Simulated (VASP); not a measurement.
# NaWO3 (Pm-3m) in VASP: notebook

NaWO3 is run at these levels: PBEsol; tasks: single point.

Everything below comes from runs of VASP 6.6.1. Logs are shortened: lines on timing, memory, paths and dates and some standing lists are left out, and cuts for length are marked.

## Step 1: The cell of the first run

Symmetry: Pm-3m, No. 221, cubic system. Conventional cell: a = 3.796 Å, b = 3.796 Å, c = 3.796 Å, α = 90.00°, β = 90.00°, γ = 90.00°. Na (site symmetry m-3m) has 12 O at 2.68 Å and 8 W at 3.29 Å within 3.5 Å. W (site symmetry m-3m) has 6 O at 1.90 Å within 2.5 Å. O (site symmetry 4/mmm) has 2 W at 1.90 Å within 2.5 Å.

## Step 2: Single point, PBEsol (10.94 Å³/atom)

Contents of INCAR:

```
SYSTEM = NaWO3
ALGO = Normal
EDIFF = 1E-6
ENCUT = 1340
GGA = PS
GGA_COMPAT = .False.
ISIF = 2
ISMEAR = 0
LASPH = .True.
LCHARG = .False.
LREAL = .False.
LWAVE = .False.
NBANDS = 28
NELM = 120
PREC = Accurate
SIGMA = 0.1
```

Contents of KPOINTS:

```
k-points
0
Gamma
  10 10 10
  0 0 0
```

Contents of POSCAR:

```
NaWO3
1.0
    3.7962553396      0.0000000000      0.0000000000
    0.0000000000      3.7962553396      0.0000000000
    0.0000000000      0.0000000000      3.7962553396
Na W O
1 1 3
Direct
    0.0000000000      0.0000000000      0.0000000000
    0.5000000000      0.5000000000      0.5000000000
    0.5000000000      0.5000000000      0.0000000000
    0.0000000000      0.5000000000      0.5000000000
    0.5000000000      0.0000000000      0.5000000000
```

Potentials or basis: VASP PAW PBE potentials, release 64 (Na_sv, W_sv, O_h).

On the command line:

```sh
cat potpaw_PBE.64/Na_sv/POTCAR potpaw_PBE.64/W_sv/POTCAR potpaw_PBE.64/O_h/POTCAR > POTCAR
mpirun -np 1 vasp_std > vasp.out
```

OUTCAR:

```text
SYSTEM = NaWO3
   EDIFF = 1E-6
   ENCUT = 1340
   GGA = PS
   ISIF = 2
   ISMEAR = 0
   LASPH = .True.
   LREAL = .False.
   NELM = 120
   PREC = Accurate

 ion  position               nearest neighbor table
   1  0.000  0.000  0.000-
   2  0.500  0.500  0.500-   3 1.90   4 1.90   5 1.90   3 1.90   5 1.90   4 1.90
   3  0.500  0.500  0.000-   2 1.90   2 1.90
   4  0.000  0.500  0.500-   2 1.90   2 1.90
   5  0.500  0.000  0.500-   2 1.90   2 1.90

  LATTYP: Found a simple cubic cell.
 ALAT       =     3.7962553396

  Lattice vectors:

 A1 = (   3.7962553396,   0.0000000000,   0.0000000000)
 A2 = (   0.0000000000,   3.7962553396,   0.0000000000)
 A3 = (   0.0000000000,   0.0000000000,   3.7962553396)

Analysis of symmetry for initial positions (statically):
=====================================================================
 Subroutine PRICEL returns:
 Original cell was already a primitive cell.

 Routine SETGRP: Setting up the symmetry group for a
 simple cubic supercell.

 Subroutine GETGRP returns: Found 48 space group operations
 (whereof 48 operations were pure point group operations)
 out of a pool of 48 trial point group operations.

The static configuration has the point symmetry O_h .

Analysis of symmetry for dynamics (positions and initial velocities):
=====================================================================
 Subroutine PRICEL returns:
 Original cell was already a primitive cell.

 Routine SETGRP: Setting up the symmetry group for a
 simple cubic supercell.

 Subroutine GETGRP returns: Found 48 space group operations
 (whereof 48 operations were pure point group operations)
 out of a pool of 48 trial point group operations.

The dynamic configuration has the point symmetry O_h .

 Subroutine INISYM returns: Found 48 space group operations
 (whereof 48 operations are pure point group operations),
 and found     1 'primitive' translations

----------------------------------------------------------------------------------------

                                     Primitive cell

  volume of cell :      54.7099

  direct lattice vectors                    reciprocal lattice vectors
     3.796255340  0.000000000  0.000000000     0.263417476  0.000000000  0.000000000
     0.000000000  3.796255340  0.000000000     0.000000000  0.263417476  0.000000000
     0.000000000  0.000000000  3.796255340     0.000000000  0.000000000  0.263417476

  length of vectors
     3.796255340  3.796255340  3.796255340     0.263417476  0.263417476  0.263417476

  position of ions in fractional coordinates (direct lattice)
     0.000000000  0.000000000  0.000000000
     0.500000000  0.500000000  0.500000000
     0.500000000  0.500000000  0.000000000
     0.000000000  0.500000000  0.500000000
     0.500000000  0.000000000  0.500000000

  ion indices of the primitive-cell ions
   primitive index   ion index
                 1           1
                 2           2
                 3           3
                 4           4
                 5           5

----------------------------------------------------------------------------------------

 KPOINTS: k-points

Automatic generation of k-mesh.
 Grid dimensions read from file:
 generate k-points for:   10   10   10

 Generating k-lattice:

  Cartesian coordinates                     Fractional coordinates (reciprocal lattice)
     0.026341748  0.000000000  0.000000000     0.100000000  0.000000000  0.000000000
     0.000000000  0.026341748  0.000000000     0.000000000  0.100000000  0.000000000
     0.000000000  0.000000000  0.026341748     0.000000000  0.000000000  0.100000000

  Length of vectors
     0.026341748  0.026341748  0.026341748

  Shift w.r.t. Gamma in fractional coordinates (k-lattice)
     0.000000000  0.000000000  0.000000000

 Subroutine IBZKPT returns following result:
 ===========================================

 Found     56 irreducible k-points:

 Following reciprocal coordinates:
            Coordinates               Weight
  0.000000  0.000000  0.000000      1.000000
  0.100000  0.000000  0.000000      6.000000
  0.200000  0.000000  0.000000      6.000000
  0.300000  0.000000  0.000000      6.000000
  0.400000  0.000000  0.000000      6.000000
  0.500000  0.000000  0.000000      3.000000
[... 16 lines left out ...]
  0.200000  0.100000  0.100000     24.000000
  0.300000  0.100000  0.100000     24.000000
 [... further k-points ...]
   k-points           NKPTS =     56   k-points in BZ     NKDIM =     56   number of bands    NBANDS=     28
   number of dos      NEDOS =    301   number of ions     NIONS =      5
   total plane-waves  NPLWV = 110592
   dimension x,y,z NGX =    48 NGY =   48 NGZ =   48
   dimension x,y,z NGXF=    96 NGYF=   96 NGZF=   96
   ions per type =               1   1   3
   NGX,Y,Z   is equivalent  to a cutoff of  21.02, 21.02, 21.02 a.u.
   NGXF,Y,Z  is equivalent  to a cutoff of  42.04, 42.04, 42.04 a.u.
 SYSTEM =  NaWO3
   PREC   = accura    normal or accurate (medium, high low for compatibility)
   ISTART =      0    job   : 0-new  1-cont  2-samecut
   ICHARG =      2    charge: 1-file 2-atom 10-const
   ISPIN  =      1    spin polarized calculation?
   LNONCOLLINEAR =      F non collinear calculations
   LSORBIT =      F    spin-orbit coupling
   LASPH  =      T    aspherical Exc in radial PAW
   ENCUT  = 1340.0 eV  98.49 Ry    9.92 a.u.  11.33 11.33 11.33*2*pi/ulx,y,z
   NELM   =    120;   NELMIN=  2; NELMDL= -5     # of ELM steps
   EDIFF  = 0.1E-05   stopping-criterion for ELM
   LREAL  =      F    real-space projection
   EDIFFG = 0.1E-04   stopping-criterion for IOM
   NSW    =      0    number of steps for IOM
   IBRION =     -1    ionic relax: 0-MD 1-quasi-New 2-CG
   NFREE  =      0    steps in history (QN), initial steepest desc. (CG)
   ISIF   =      2    stress and relaxation
   ISYM   =      2    0-nonsym 1-usesym 2-fastsym
   POTIM  = 0.5000    time-step for ionic-motion
   TEBEG  =    0.0;   TEEND  =   0.0 temperature during run
   PSTRESS=    0.0 pullay stress
   NELECT =      41.0000    total number of electrons
   NUPDOWN=      -1.0000    fix difference up-down
   EMIN   =  10.00;   EMAX   =-10.00  energy-range for DOS
   EFERMI =   0.00;   METHOD = LEGACY
   ISMEAR =     0;   SIGMA  =   0.10  broadening in eV -4-tet -1-fermi 0-gaus
   EFERMI_NEDOS =   21; number of points for ismear=-14 and -15
   IALGO  =     38    algorithm
   IMIX   =      4    mixing-type and parameters
     AMIX     =   0.40;   BMIX     =  1.00
     AMIX_MAG =   1.60;   BMIX_MAG =  1.00
  volume/ion in A,a.u.               =      10.94        73.84
  Fermi-wavevector in a.u.,A,eV,Ry     =   1.487010  2.810042 30.085205  2.211200
  Thomas-Fermi vector in A             =   2.600225
   LORBIT       =      0    0 simple, 1 ext, 2 COOP (PROOUT), +10 PAW based schemes
   GGA     = PS    functional components
   LHFCALC =     F    Hartree Fock is set to
   AEXX    =    0.0000 exact exchange contribution
   IVDW    =     0    specifies the selected vdW correction
   LEPSILON=     F    determine dielectric tensor
   LRPA    =     F    only Hartree local field effects (RPA)
 non-spin polarized calculation
 Gauss-broadening in eV      SIGMA  =   0.10
  energy-cutoff  :     1340.00
  volume of cell :       54.71
 maximum number of plane-waves:      6126
 NGX is ok and might be reduce to    48
   NGX = 23   NGY = 23   NGZ = 23

 number of electron      40.9999998 magnetization

 Free energy of the ion-electron system (eV)
  ---------------------------------------------------
  ext. energy  EPLUGINS =         0.00000000
  ---------------------------------------------------
  free energy    TOTEN  =       -41.45211437 eV

  energy without entropy =      -41.44069253  energy(sigma->0) =      -41.44640345

 E-fermi :   7.2847     XC(G=0): -11.3276

 val. band max:        7.2593918343   @ k =   0.2000   0.1000   0.0000
 cond. band min:       7.2879736234   @ k =   0.3000   0.2000   0.1000
 fundamental gap:      0.0285817891
 Fermi energy:         7.2847416440

 k-point     1 :       0.0000    0.0000    0.0000
  band No.  band energies     occupation
      1     -68.6984      2.00000
      2     -45.2031      2.00000
      3     -33.0779      2.00000
      4     -33.0779      2.00000
      5     -33.0779      2.00000
      6     -17.2915      2.00000
[... 20 lines left out ...]
     27      15.7319      0.00000
     28      15.7319      0.00000

 k-point     2 :       0.1000    0.0000    0.0000
  band No.  band energies     occupation
      1     -68.6983      2.00000
      2     -45.2031      2.00000
      3     -33.0872      2.00000
      4     -33.0775      2.00000
      5     -33.0775      2.00000
      6     -17.2969      2.00000
[... 20 lines left out ...]
     27      15.6385      0.00000
     28      15.9076      0.00000

 k-point     3 :       0.2000    0.0000    0.0000
  band No.  band energies     occupation
      1     -68.6981      2.00000
      2     -45.2029      2.00000
      3     -33.1116      2.00000
      4     -33.0763      2.00000
      5     -33.0763      2.00000
      6     -17.3109      2.00000
[... 20 lines left out ...]
     27      15.3341      0.00000
     28      16.3894      0.00000

 k-point     4 :       0.3000    0.0000    0.0000
  band No.  band energies     occupation
      1     -68.6979      2.00000
      2     -45.2028      2.00000
      3     -33.1414      2.00000
      4     -33.0749      2.00000
      5     -33.0749      2.00000
      6     -17.3279      2.00000
[... 578 lines left out ...]
     27      15.8524      0.00000
     28      15.8524      0.00000

 k-point    23 :       0.2000    0.1000    0.1000
  band No.  band energies     occupation
      1     -68.6980      2.00000
      2     -45.2028      2.00000
      3     -33.1107      2.00000
      4     -33.0853      2.00000
      5     -33.0852      2.00000
      6     -17.3100      2.00000
[... 20 lines left out ...]
     27      15.5608      0.00000
     28      16.2933      0.00000

 k-point    24 :       0.3000    0.1000    0.1000
  band No.  band energies     occupation
      1     -68.6978      2.00000
      2     -45.2026      2.00000
      3     -33.1405      2.00000
      4     -33.0839      2.00000
      5     -33.0837      2.00000
      6     -17.3245      2.00000
[... 20 lines left out ...]
     27      15.1252      0.00000
     28      16.8872      0.00000

 [... further k-points ...]

------------------------ aborting loop because EDIFF is reached ----------------------------------------

  FORCE on cell =-STRESS in cart. coord.  units (eV):
  Direction    XX          YY          ZZ          XY          YZ          ZX
  --------------------------------------------------------------------------------------
  -------------------------------------------------------------------------------------
  Total        6.0460902      6.0460902      6.0460902      0.0000000      0.0000000     -0.0000000
  in kB      177.0593866    177.0593866    177.0593866      0.0000000      0.0000000     -0.0000000
  external PRESSURE =     177.0593866 kB  Pullay stress =       0.0000000 kB

 VOLUME and BASIS-vectors are now :
 -----------------------------------------------------------------------------
  energy-cutoff  :     1340.00
  volume of cell :       54.71
      direct lattice vectors                 reciprocal lattice vectors
     3.796255340  0.000000000  0.000000000     0.263417476  0.000000000  0.000000000
     0.000000000  3.796255340  0.000000000     0.000000000  0.263417476  0.000000000
     0.000000000  0.000000000  3.796255340     0.000000000  0.000000000  0.263417476

 POSITION                                       TOTAL-FORCE (eV/Angst)
 -----------------------------------------------------------------------------------
      0.00000      0.00000      0.00000         0.000000      0.000000      0.000000
      1.89813      1.89813      1.89813         0.000000      0.000000      0.000000
      1.89813      1.89813      0.00000         0.000000      0.000000      0.000000
      0.00000      1.89813      1.89813         0.000000      0.000000      0.000000
      1.89813      0.00000      1.89813         0.000000      0.000000      0.000000
 -----------------------------------------------------------------------------------
    total drift:                                0.000000     -0.000000     -0.000000

  FREE ENERGIE OF THE ION-ELECTRON SYSTEM (eV)
  ---------------------------------------------------
  free  energy   TOTEN  =       -41.4521143730 eV

  energy  without entropy=      -41.4406925339  energy(sigma->0) =      -41.44640345
```

It took 2.3 min on 1 thread of Intel Xeon 6975P-C (Granite Rapids), shared host; peak memory 0.53 GiB.

What came out:

* Free energy: -41.4521 eV
* Pressure: 17.7 GPa
* Band gap on the k mesh: zero (an odd number of electrons rules out a gap without spin polarisation)

Caveat: the cell stands under pressure; the PAW data sets were made with another functional, which shifts forces and pressure a little; spin-orbit coupling is left out, which moves the levels of the heavy elements; an odd number of electrons without spin polarisation forces a metal; a magnetic or distorted state may lie lower.

## Step 3: Single point, PBEsol

This run uses another cell than the first one, of 11.64 Å³/atom.

Contents of INCAR:

```
PREC = Accurate
ENCUT = 1340
EDIFF = 1E-6
ISMEAR = 0
SIGMA = 0.1
LREAL = F
LASPH = T
NELM = 120
ALGO = Normal
ISIF = 2
LWAVE = F
LCHARG = T
GGA = PS
LELF = T
LVHAR = T
NBANDS = 28
GGA_COMPAT = F
```

Contents of KPOINTS:

```
regular mesh
0
Gamma
  10 10 10
```

Changes to POSCAR since step 2:

```diff
@@ -2,5 +2,5 @@
 1.0
-    3.7962553396      0.0000000000      0.0000000000
-    0.0000000000      3.7962553396      0.0000000000
-    0.0000000000      0.0000000000      3.7962553396
+    3.8753666531      0.0000000000      0.0000000000
+    0.0000000000      3.8753666531      0.0000000000
+    0.0000000000      0.0000000000      3.8753666531
 Na W O
```

Potentials or basis: VASP PAW PBE potentials, release 64 (Na_sv, W_sv, O_h).

On the command line:

```sh
cat potpaw_PBE.64/Na_sv/POTCAR potpaw_PBE.64/W_sv/POTCAR potpaw_PBE.64/O_h/POTCAR > POTCAR
mpirun -np 1 vasp_std > vasp.out
```

It took 2.3 min on 1 thread of Intel Xeon 6975P-C (Granite Rapids), shared host; peak memory 0.55 GiB.

It converged, with:

| Property | Result |
| --- | --- |
| Free energy | -41.6540 eV |
| Pressure | 1.3 GPa |
| Band gap on the k mesh | zero (an odd number of electrons rules out a gap without spin polarisation) |

Levels at points of the mesh, in eV from the Fermi level:
```
           k point  band 18  band 19  band 20  band 21  band 22  band 23
(0.00, 0.00, 0.00)    -3.69    -3.69    -3.69    -1.45    -1.45    -1.45
(0.50, 0.00, 0.00)    -4.40    -3.78    -3.78    -1.37     1.72     1.72
(0.50, 0.50, 0.00)    -4.85    -4.75    -2.84     1.76     1.76     3.07
(0.50, 0.50, 0.50)    -2.82    -2.82    -2.82     3.11     3.11     3.11
```

Caveat: the PAW data sets were made with another functional, which shifts forces and pressure a little; spin-orbit coupling is left out, which moves the levels of the heavy elements; an odd number of electrons without spin polarisation forces a metal; a magnetic or distorted state may lie lower.

The gap in the log of VASP goes by the Fermi energy; the results here count the filled bands.